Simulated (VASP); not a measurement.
# SiC, rigid-band doping: which settings are enough?

SiC, P6_3mc (no. 186), 4 atoms in the cell. PBEsol, rigid bands at a fixed Fermi level; PAW potentials Si, C (PBE set). VASP 6.6.1.

Wanted: carrier densities within 10 %.

Carrier densities: for Fermi levels at -0.1, 0 and 0.05 eV from the valence top, then at -0.05, 0 and 0.1 eV from the conduction bottom; negative numbers are holes.

POSCAR:
```
SiC
1.0
    3.0760000000      0.0000000000      0.0000000000
   -1.5380000000      2.6638941420      0.0000000000
    0.0000000000      0.0000000000      5.0480000000
Si C
2 2
Direct
    0.6666666667      0.3333333333      0.5000000000
    0.3333333333      0.6666666667      0.0000000000
    0.6666666667      0.3333333333      0.8850000000
    0.3333333333      0.6666666667      0.3850000000
```

The series start from k mesh: 17 × 17 × 9; Cutoff ENCUT (eV): 400. Each series keeps the choices made before it, and each single choice may use up half of a tolerance.

## k mesh

| k mesh | Carrier densities, largest deviation | Time (s) |
|---|---|---|
| 8 × 8 × 5 | 4327 % | 14 |
| 12 × 12 × 7 | 325 % | 18 |
| 17 × 17 × 9 | 399 % | 28 |
| 24 × 24 × 13 | 90 % | 43 |
| 32 × 32 × 17 | 38 % | 79 |
| 43 × 43 × 23 (reference) | 0 % | 170 |

## Cutoff ENCUT (eV)

| Cutoff ENCUT (eV) | Carrier densities, largest deviation | Time (s) |
|---|---|---|
| 250 | 3.6 % | 80 |
| 300 | 42 % | 114 |
| 350 | 9.7 % | 150 |
| 400 | 0.84 % | 170 |
| 500 | 0.093 % | 226 |
| 600 | 0.085 % | 321 |
| 750 (reference) | 0 % | 431 |

## Question

The rows run from the loosest to the tightest. For each series: choose the loosest value from which every tighter one stays within half of the tolerance.

## Answer

- k mesh: 43 × 43 × 23, the tightest run, since the next looser one already misses (convergence isn't shown beyond it)
- Cutoff ENCUT (eV): 400

## All choices together

| Input | Carrier densities, largest deviation | Time (s) |
|---|---|---|
| the mesh of a ground-state run (naive) | 4335 % | 14 |
| chosen settings | 0.84 % | 170 |
| reference settings throughout | 0 % | 431 |

The chosen settings stay within the tolerance of the reference run, but the reference itself isn't shown to be converged in: k mesh.

Values of the reference run: Carrier densities: -1.34e20, -1.48e19, -2.14e18, 2.83e18, 1.18e19, 7.95e19 cm^-3.

## The input

INCAR.step1:
```
ALGO = Normal ; EDIFF = 1E-6
ENCUT = 400 ; GGA = PS
ISMEAR = 0 ; KPAR = 4
LASPH = T ; LCHARG = T
LREAL = F ; LWAVE = F
NBANDS = 16 ; NELM = 120
PREC = Accurate ; SIGMA = 0.02
```

INCAR.step2, as INCAR.step1 but for:
```
- LCHARG = T
- LWAVE = F
+ ICHARG = 11
+ ISTART = 0
+ LCHARG = F
+ LWAVE = T
```

INCAR.step3:
```
ALGO = None ; EDIFF = 1E-6
EFERMI = 8.257 ; ENCUT = 400
GGA = PS ; ICHARG = 11
ISMEAR = -1 ; ISTART = 1
KPAR = 4 ; LASPH = T
LCHARG = F ; LREAL = F
LWAVE = F ; NBANDS = 16
NELM = 1 ; PREC = Accurate
SIGMA = 0.02585
```

INCAR.step4, as INCAR.step3 but for:
```
- EFERMI = 8.257
+ EFERMI = 8.357
```

INCAR.step5 to INCAR.step8 change the same tags: EFERMI = 8.407, 10.4771, 10.5271, 10.6271.

KPOINTS.step1:
```
k-points
0
Gamma
  8 8 5
```

KPOINTS.step2:
```
Automatic mesh
0
Gamma
  43 43 23
  0 0 0
```

Commands (each step's output is kept before the next begins):
```
cat potpaw_PBE.64/Si/POTCAR potpaw_PBE.64/C/POTCAR > POTCAR
cp INCAR.step1 INCAR
cp KPOINTS.step1 KPOINTS
mpirun -np 4 vasp_std > vasp.out
cp INCAR.step2 INCAR
cp KPOINTS.step2 KPOINTS
mpirun -np 4 vasp_std > vasp.out
cp INCAR.step3 INCAR
mpirun -np 4 vasp_std > vasp.out
cp INCAR.step4 INCAR
mpirun -np 4 vasp_std > vasp.out
cp INCAR.step5 INCAR
mpirun -np 4 vasp_std > vasp.out
cp INCAR.step6 INCAR
mpirun -np 4 vasp_std > vasp.out
cp INCAR.step7 INCAR
mpirun -np 4 vasp_std > vasp.out
cp INCAR.step8 INCAR
mpirun -np 4 vasp_std > vasp.out
```

The chosen input took VASP 6.6.1 170 s on 4 cores (Intel Xeon Platinum 8259CL @ 2.50GHz (Skylake/Cascade Lake)), a shared host.
